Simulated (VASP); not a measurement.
# Hf7TiO15 (a cell with a defect) in VASP: a series of runs

The runs below take Hf7TiO15 (a cell with a defect) through single point, with PBE.

All numbers are computed with VASP 6.6.1; they aren't measurements. Logs are shortened: lines on timing, memory, paths and dates and some standing lists are left out, and cuts for length are marked.

## Step 1: The cell of the first run

The cell holds a defect, 23 atoms: a = 7.192 Å, b = 7.352 Å, c = 7.330 Å, α = 58.66°, β = 60.82°, γ = 60.52°.

## Step 2: Single point, PBE

INCAR reads:

```
PREC = Accurate ; ENCUT = 520
EDIFF = 1E-6 ; ISMEAR = -1
SIGMA = 0.01 ; LREAL = F
LASPH = T ; NELM = 120
ALGO = Normal ; ISIF = 2
LWAVE = F ; LCHARG = F
GGA = PE ; NBANDS = 103
NELECT = 170.0 ; GGA_COMPAT = F
```

KPOINTS reads:

```
Automatic mesh
0
Gamma
  1 1 1
```

POSCAR reads:

```
Hf7TiO15
1.0
    0.0000000000      5.0697034800      5.1017273300
    5.2943205200      0.0000000000      5.1017273300
    5.2943205200      5.0697034800      0.0000000000
Hf Ti O
7 1 15
Direct
    0.2305333818      0.0200305777      0.0302363072
    0.2478550985      0.4798897926      0.9997971607
    0.7797549284      0.9850722404      0.5022107774
    0.1858641515      0.0419049794      0.5123954240
    0.6976170878      0.5175587926      0.0101000428
    0.2479073291      0.4900441050      0.4799194589
    0.7402998676      0.9956602156      1.0015647276
    0.7638770008      0.4805795507      0.5400779595
   -0.0011220798      0.3382300608      0.0755865927
    0.6653282404      0.6996766980      0.3132852070
    0.3636250238      0.4212948163      0.7156503266
    0.8968709179      0.9808901580      0.1750389130
    0.0863281145      0.3941493477      0.3665526130
    0.6099770402      0.8760149601      0.8709835386
    0.3346864010      0.6539936428      0.1184943440
    0.8358168109      0.1601744821      0.6120877912
    0.1261472186      0.8482006205      0.4245895278
    0.6268445142      0.3628210781      0.8941874417
    0.3812060298      0.0967761990      0.1685683329
    0.8497201971      0.6235455253      0.6321540446
    0.2131215827      0.1331766190      0.7176326554
    0.0607391931      0.7927642810      0.8505075925
    0.5639658463      0.2878399675      0.3501006308
```

Potentials or basis: VASP PAW PBE potentials, release 64 (Hf_pv, Ti_sv, O).

Launch:

```bash
> cat potpaw_PBE.64/Hf_pv/POTCAR potpaw_PBE.64/Ti_sv/POTCAR potpaw_PBE.64/O/POTCAR > POTCAR
> mpirun -np 1 vasp_gam > vasp.out
```

OUTCAR:

```text
PREC = Accurate
   ENCUT = 520
   EDIFF = 1E-6
   ISMEAR = -1
   LREAL = F
   LASPH = T
   NELM = 120
   ISIF = 2
   GGA = PE
   NELECT = 170.0

 ion  position               nearest neighbor table
   1  0.231  0.020  0.030-  21 2.04  19 2.19   9 2.19  12 2.20  15 2.21  14 2.29  17 2.35  11 2.91
                             2 3.33   3 3.39   4 3.47   7 3.49   6 3.55   5 3.58   6 3.70   7 3.73
   2  0.248  0.480  1.000-  22 2.02  11 2.03   9 2.21  13 2.21  18 2.26  19 2.29  15 2.29   1 3.33
                             5 3.42   4 3.45   6 3.56   7 3.58   7 3.75   6 3.77   5 3.79   4 3.80
   3  0.780  0.985  0.502-  17 2.07  23 2.08  16 2.09  12 2.13  20 2.18  14 2.22   4 3.19   1 3.39
                             5 3.55   6 3.55   7 3.57   5 3.71   7 3.78   6 3.80
   4  0.186  0.042  0.512-  21 2.05  16 2.08  13 2.10  17 2.11  19 2.13  22 2.24   8 3.18   3 3.19
                             6 3.41   7 3.44   2 3.45   1 3.47   2 3.80
   5  0.698  0.518  0.010-   9 2.05  18 2.07  14 2.14  15 2.16  23 2.21  20 2.26   8 3.38   6 3.38
                             2 3.42   3 3.55   1 3.58   7 3.64   3 3.71   7 3.73   1 3.78   2 3.79
   6  0.248  0.490  0.480-  11 2.00  23 2.08  15 2.16  17 2.20  13 2.21  21 2.33  20 2.38   8 3.32
                             5 3.38   4 3.41   1 3.55   3 3.55   2 3.56   1 3.70   2 3.77   3 3.80
   7  0.740  0.996  0.002-  12 2.01  22 2.15  19 2.17  18 2.20  10 2.24  14 2.27  16 2.32   4 3.44
                             1 3.49   3 3.57   2 3.58   5 3.64   1 3.73   5 3.73   2 3.75   3 3.78
   8  0.764  0.481  0.540-  10 1.76  20 1.93  16 1.97  13 1.98  18 2.11   4 3.18   6 3.32   5 3.38

   9  0.999  0.338  0.076-   5 2.05   1 2.19   2 2.21
  10  0.665  0.700  0.313-   8 1.76   7 2.24
  11  0.364  0.421  0.716-   6 2.00   2 2.03   1 2.91
  12  0.897  0.981  0.175-   7 2.01   3 2.13   1 2.20
  13  0.086  0.394  0.367-   8 1.98   4 2.10   2 2.21   6 2.21
  14  0.610  0.876  0.871-   5 2.14   3 2.22   7 2.27   1 2.29
  15  0.335  0.654  0.118-   6 2.16   5 2.16   1 2.21   2 2.29
  16  0.836  0.160  0.612-   8 1.97   4 2.08   3 2.09   7 2.32
  17  0.126  0.848  0.425-   3 2.07   4 2.11   6 2.20   1 2.35
  18  0.627  0.363  0.894-   5 2.07   8 2.11   7 2.20   2 2.26
  19  0.381  0.097  0.169-   4 2.13   7 2.17   1 2.19   2 2.29
  20  0.850  0.624  0.632-   8 1.93   3 2.18   5 2.26   6 2.38
  21  0.213  0.133  0.718-   1 2.04   4 2.05   6 2.33
  22  0.061  0.793  0.851-   2 2.02   7 2.15   4 2.24
  23  0.564  0.288  0.350-   3 2.08   6 2.08   5 2.21

  LATTYP: Found a face centered orthorhombic cell.
 ALAT       =    10.1394069600
 B/A-ratio  =     1.0063167107
 C/A-ratio  =     1.0443057549

  Lattice vectors:

 A1 = (  -5.2943205200,   0.0000000000,  -5.1017273300)
 A2 = (  -5.2943205200,   5.0697034800,   0.0000000000)
 A3 = (   0.0000000000,   5.0697034800,  -5.1017273300)

Analysis of symmetry for initial positions (statically):
=====================================================================
 Subroutine PRICEL returns:
 Original cell was already a primitive cell.

 Routine SETGRP: Setting up the symmetry group for a
 face centered orthorhombic supercell.

 Subroutine GETGRP returns: Found  1 space group operations
 (whereof  1 operations were pure point group operations)
 out of a pool of  8 trial point group operations.

The static configuration has the point symmetry C_1 .

Analysis of symmetry for dynamics (positions and initial velocities):
=====================================================================
 Subroutine PRICEL returns:
 Original cell was already a primitive cell.

 Routine SETGRP: Setting up the symmetry group for a
 face centered orthorhombic supercell.

 Subroutine GETGRP returns: Found  1 space group operations
 (whereof  1 operations were pure point group operations)
 out of a pool of  8 trial point group operations.

The dynamic configuration has the point symmetry C_1 .

 Subroutine INISYM returns: Found  1 space group operations
 (whereof  1 operations are pure point group operations),
 and found     1 'primitive' translations

----------------------------------------------------------------------------------------

                                     Primitive cell

  volume of cell :     273.8672

  direct lattice vectors                    reciprocal lattice vectors
     0.000000000  5.069703480  5.101727330    -0.094440825  0.098625097  0.098006022
     5.294320520  0.000000000  5.101727330     0.094440825 -0.098625097  0.098006022
     5.294320520  5.069703480  0.000000000     0.094440825  0.098625097 -0.098006022

  length of vectors
     7.192323347  7.352377270  7.330192572     0.168080813  0.168080813  0.168080813

  position of ions in fractional coordinates (direct lattice)
     0.230533382  0.020030578  0.030236307
     0.247855098  0.479889793  0.999797161
     0.779754928  0.985072240  0.502210777
     0.185864151  0.041904979  0.512395424
     0.697617088  0.517558793  0.010100043
     0.247907329  0.490044105  0.479919459
[... 15 lines left out ...]
     0.060739193  0.792764281  0.850507593
     0.563965846  0.287839967  0.350100631

  ion indices of the primitive-cell ions
   primitive index   ion index
                 1           1
                 2           2
                 3           3
                 4           4
                 5           5
                 6           6
[... 15 lines left out ...]
                22          22
                23          23

----------------------------------------------------------------------------------------

 KPOINTS: Automatic mesh

Automatic generation of k-mesh.
 Grid dimensions read from file:
 generate k-points for:    1    1    1

 Generating k-lattice:

  Cartesian coordinates                     Fractional coordinates (reciprocal lattice)
    -0.094440825  0.098625097  0.098006022     1.000000000 -0.000000000  0.000000000
     0.094440825 -0.098625097  0.098006022    -0.000000000  1.000000000  0.000000000
     0.094440825  0.098625097 -0.098006022     0.000000000  0.000000000  1.000000000

  Length of vectors
     0.168080813  0.168080813  0.168080813

  Shift w.r.t. Gamma in fractional coordinates (k-lattice)
     0.000000000  0.000000000  0.000000000

 Subroutine IBZKPT returns following result:
 ===========================================

 Found      1 irreducible k-points:

 Following reciprocal coordinates:
            Coordinates               Weight
  0.000000  0.000000  0.000000      1.000000
   k-points           NKPTS =      1   k-points in BZ     NKDIM =      1   number of bands    NBANDS=    103
   number of dos      NEDOS =    301   number of ions     NIONS =     23
   total plane-waves  NPLWV = 169344
   dimension x,y,z NGX =    54 NGY =   56 NGZ =   56
   dimension x,y,z NGXF=   108 NGYF=  112 NGZF=  112
   ions per type =               7   1  15
   NGX,Y,Z   is equivalent  to a cutoff of  12.48, 12.66, 12.70 a.u.
   NGXF,Y,Z  is equivalent  to a cutoff of  24.96, 25.32, 25.40 a.u.
 SYSTEM =  unknown system
   PREC   = accura    normal or accurate (medium, high low for compatibility)
   ISTART =      0    job   : 0-new  1-cont  2-samecut
   ICHARG =      2    charge: 1-file 2-atom 10-const
   ISPIN  =      1    spin polarized calculation?
   LNONCOLLINEAR =      F non collinear calculations
   LSORBIT =      F    spin-orbit coupling
   LASPH  =      T    aspherical Exc in radial PAW
   ENCUT  =  520.0 eV  38.22 Ry    6.18 a.u.  13.37 13.67 13.63*2*pi/ulx,y,z
   NELM   =    120;   NELMIN=  2; NELMDL= -5     # of ELM steps
   EDIFF  = 0.1E-05   stopping-criterion for ELM
   LREAL  =      F    real-space projection
   EDIFFG = 0.1E-04   stopping-criterion for IOM
   NSW    =      0    number of steps for IOM
   IBRION =     -1    ionic relax: 0-MD 1-quasi-New 2-CG
   NFREE  =      0    steps in history (QN), initial steepest desc. (CG)
   ISIF   =      2    stress and relaxation
   ISYM   =      2    0-nonsym 1-usesym 2-fastsym
   POTIM  = 0.5000    time-step for ionic-motion
   TEBEG  =    0.0;   TEEND  =   0.0 temperature during run
   PSTRESS=    0.0 pullay stress
   NELECT =     170.0000    total number of electrons
   NUPDOWN=      -1.0000    fix difference up-down
   EMIN   =  10.00;   EMAX   =-10.00  energy-range for DOS
   EFERMI =   0.00;   METHOD = LEGACY
   ISMEAR =    -1;   SIGMA  =   0.01  broadening in eV -4-tet -1-fermi 0-gaus
   EFERMI_NEDOS =   21; number of points for ismear=-14 and -15
   IALGO  =     38    algorithm
   IMIX   =      4    mixing-type and parameters
     AMIX     =   0.40;   BMIX     =  1.00
     AMIX_MAG =   1.60;   BMIX_MAG =  1.00
  volume/ion in A,a.u.               =      11.91        80.35
  Fermi-wavevector in a.u.,A,eV,Ry     =   1.396511  2.639024 26.534679  1.950244
  Thomas-Fermi vector in A             =   2.519858
   LORBIT       =      0    0 simple, 1 ext, 2 COOP (PROOUT), +10 PAW based schemes
   GGA     = PE    functional components
   LHFCALC =     F    Hartree Fock is set to
   AEXX    =    0.0000 exact exchange contribution
   IVDW    =     0    specifies the selected vdW correction
   LEPSILON=     F    determine dielectric tensor
   LRPA    =     F    only Hartree local field effects (RPA)
 non-spin polarized calculation
  energy-cutoff  :      520.00
  volume of cell :      273.87
 maximum number of plane-waves:      3694
 NGX is ok and might be reduce to    54
   NGX = 27   NGY = 27   NGZ = 27

 number of electron     169.9999997 magnetization

 Free energy of the ion-electron system (eV)
  ---------------------------------------------------
  ext. energy  EPLUGINS =         0.00000000
  ---------------------------------------------------
  free energy    TOTEN  =      -239.18775604 eV

  energy without entropy =     -239.18775604  energy(sigma->0) =     -239.18775604

 E-fermi :   3.6183     XC(G=0): -11.1781

 val. band max:        3.2077110757   @ k =   0.0000   0.0000   0.0000
 cond. band min:       6.2339545360   @ k =   0.0000   0.0000   0.0000
 fundamental gap:      3.0262434603
 Fermi energy:         3.6183155274

 k-point     1 :       0.0000    0.0000    0.0000
  band No.  band energies     occupation
      1     -53.2563      2.00000
      2     -29.6151      2.00000
      3     -29.5590      2.00000
      4     -29.4991      2.00000
      5     -26.7836      2.00000
      6     -26.5733      2.00000
[... 89 lines left out ...]
     96       8.5322      0.00000
     97       8.6068      0.00000
 [bands above 97 left out]

------------------------ aborting loop because EDIFF is reached ----------------------------------------

  FORCE on cell =-STRESS in cart. coord.  units (eV):
  Direction    XX          YY          ZZ          XY          YZ          ZX
  --------------------------------------------------------------------------------------
  -------------------------------------------------------------------------------------
  Total      -27.8291022    -25.3112746    -17.7839742      0.7960369      5.7157755      4.0001398
  in kB     -162.8057541   -148.0759647   -104.0397675      4.6569734     33.4384176     23.4016094
  external PRESSURE =    -138.3071621 kB  Pullay stress =       0.0000000 kB

 VOLUME and BASIS-vectors are now :
 -----------------------------------------------------------------------------
  energy-cutoff  :      520.00
  volume of cell :      273.87
      direct lattice vectors                 reciprocal lattice vectors
     0.000000000  5.069703480  5.101727330    -0.094440825  0.098625097  0.098006022
     5.294320520  0.000000000  5.101727330     0.094440825 -0.098625097  0.098006022
     5.294320520  5.069703480  0.000000000     0.094440825  0.098625097 -0.098006022

 POSITION                                       TOTAL-FORCE (eV/Angst)
 -----------------------------------------------------------------------------------
      0.26613      1.32202      1.27831         0.022863     -0.029151     -0.058753
      7.83394      6.32523      3.71276        -0.065245     -0.012166     -0.039029
      7.87415      6.49919      9.00367        -0.021398      0.066921      0.061473
      2.93464      3.53997      1.16202         0.153383     -0.139114     -0.047923
      2.79359      3.58792      6.19950        -0.045269     -0.062386     -0.070992
      5.13530      3.68987      3.76483        -0.078514      0.006380      0.024209
[... 15 lines left out ...]
      8.70001      4.61975      4.35434         0.043384      0.038271      0.022065
      3.37746      4.63405      4.34568         0.056561      0.022848      0.017278
 -----------------------------------------------------------------------------------
    total drift:                               -0.000202      0.001182     -0.000253

  FREE ENERGIE OF THE ION-ELECTRON SYSTEM (eV)
  ---------------------------------------------------
  free  energy   TOTEN  =      -239.1877560432 eV

  energy  without entropy=     -239.1877560432  energy(sigma->0) =     -239.18775604
```

Wall time 2.4 min (1 thread of Intel Xeon (Emerald Rapids), shared host); peak memory 0.39 GiB.

Results:

```yaml
Free_energy: -239.1878 eV
Largest_force: 0.363 eV/Å
```

Forces on the atoms (eV/Å):
```
Hf   0.023 -0.029 -0.059
Hf  -0.065 -0.012 -0.039
Hf  -0.021  0.067  0.061
Hf   0.153 -0.139 -0.048
Hf  -0.045 -0.062 -0.071
Hf  -0.079  0.006  0.024
Hf  -0.009  0.037 -0.002
Ti   0.013  0.053 -0.126
O   -0.075 -0.041  0.069
O   -0.180 -0.245  0.197
O    0.082 -0.086  0.081
O    0.026 -0.015  0.002
O   -0.124  0.130  0.057
O   -0.004  0.043 -0.008
O    0.018  0.081 -0.029
O   -0.155  0.100 -0.107
O    0.070 -0.040 -0.016
O    0.118  0.087 -0.071
O    0.014 -0.027 -0.052
O    0.143 -0.006  0.092
O   -0.002  0.039  0.004
O    0.043  0.038  0.022
O    0.057  0.023  0.017
```

Caveat: the k points lie up to 1.06 Å⁻¹ apart, too coarse for converged energies, forces and pressures; the cell carries a net charge on a neutralising background, which shifts energy and pressure; the cell is charged against a uniform background, so pressure and absolute levels hang on convention; spin-orbit coupling is left out, which moves the levels of the heavy elements.

## Step 3: Single point, PBE

INCAR reads:

```
PREC = Accurate
ENCUT = 520
EDIFF = 1E-6
ISMEAR = -1
SIGMA = 0.01
LREAL = False
LASPH = True
NELM = 120
ALGO = Normal
ISIF = 2
LWAVE = False
LCHARG = False
GGA = PE
NELECT = 170.0
NBANDS = 103
GGA_COMPAT = False
```

KPOINTS reads:

```
regular mesh
0
Gamma
  1 1 1
```

POSCAR reads:

```
Hf7TiO15
1.0
    0.0000000000      5.0697034800      5.1017273300
    5.2943205200      0.0000000000      5.1017273300
    5.2943205200      5.0697034800      0.0000000000
Hf Ti O
7 1 15
Direct
    0.2474083700      0.0413099640      0.0052861184
    0.2600073202      0.4823623348      0.9961884291
    0.8002993775      0.9974837516      0.4786065746
    0.2392888820      0.0160894319      0.4959617043
    0.7122162808      0.5258509012     -0.0014518140
    0.2592019648      0.4912792785      0.4726609645
    0.7686414713      1.0246099434      0.9498862759
    0.7841661777      0.4931525614      0.5513160257
   -0.0050322085      0.3321933878      0.0984322386
    0.5461275156      0.7427455635      0.5021384544
    0.3468362152      0.3688207044      0.7505042198
    0.8990799068      0.9783341321      0.1675475812
    0.0966293562      0.4181939696      0.3469441912
    0.6327221726      0.8828220731      0.8628530966
    0.3573002306      0.6650039779      0.0964847350
    0.8536542401      0.1751862550      0.5916504679
    0.1467304622      0.8539452861      0.4026749413
    0.6437797563      0.3738483400      0.8782215065
    0.4165870638      0.0973068545      0.1514664624
    0.8923934654      0.6112736373      0.6411307885
    0.1973862750      0.1380442157      0.7131129928
    0.0653521281      0.7827484512      0.8465790577
    0.5729601750      0.2950121789      0.3409941406
```

Potentials or basis: VASP PAW PBE potentials, release 64 (Hf_pv, Ti_sv, O).

Launch:

```bash
> cat potpaw_PBE.64/Hf_pv/POTCAR potpaw_PBE.64/Ti_sv/POTCAR potpaw_PBE.64/O/POTCAR > POTCAR
> mpirun -np 1 vasp_gam > vasp.out
```

It took 98 s on 1 thread of Intel Xeon (Emerald Rapids), shared host; peak memory 0.41 GiB.

Results (log left out):

```
Free energy   : -239.3612 eV
Largest force : 0.250 eV/Å
```

Forces in eV/Å, atoms in the order of the input:
```
Hf   0.036 -0.036  0.043
Hf  -0.049 -0.017 -0.064
Hf  -0.047  0.036  0.140
Hf  -0.019 -0.042 -0.042
Hf  -0.060 -0.084 -0.065
Hf  -0.045 -0.009 -0.036
Hf  -0.028 -0.054  0.075
Ti  -0.096  0.019 -0.022
O   -0.054 -0.064  0.027
O    0.160 -0.192 -0.004
O    0.060 -0.059 -0.043
O    0.043 -0.040 -0.007
O   -0.101  0.071  0.131
O    0.006  0.056  0.005
O   -0.026  0.070  0.012
O   -0.101  0.092 -0.136
O    0.057 -0.019 -0.005
O    0.089  0.104 -0.086
O    0.019 -0.029 -0.015
O    0.096  0.091  0.083
O   -0.040  0.039  0.000
O    0.048  0.050 -0.005
O    0.052  0.015  0.015
```

Levels at points of the mesh, in eV from the Fermi level:
```tsv
k point	band 82	band 83	band 84	band 85	band 86	band 87	band 88	band 89
(0.00, 0.00, 0.00)	-0.85	-0.65	-0.39	-0.26	2.53	2.75	3.32	3.39
```

Caveat: the k points lie up to 1.06 Å⁻¹ apart, too coarse for converged energies, forces and pressures; the cell carries a net charge on a neutralising background, which shifts energy and pressure; the cell is charged against a uniform background, so pressure and absolute levels hang on convention; spin-orbit coupling is left out, which moves the levels of the heavy elements.

(Part 1 of 2 ends here.)
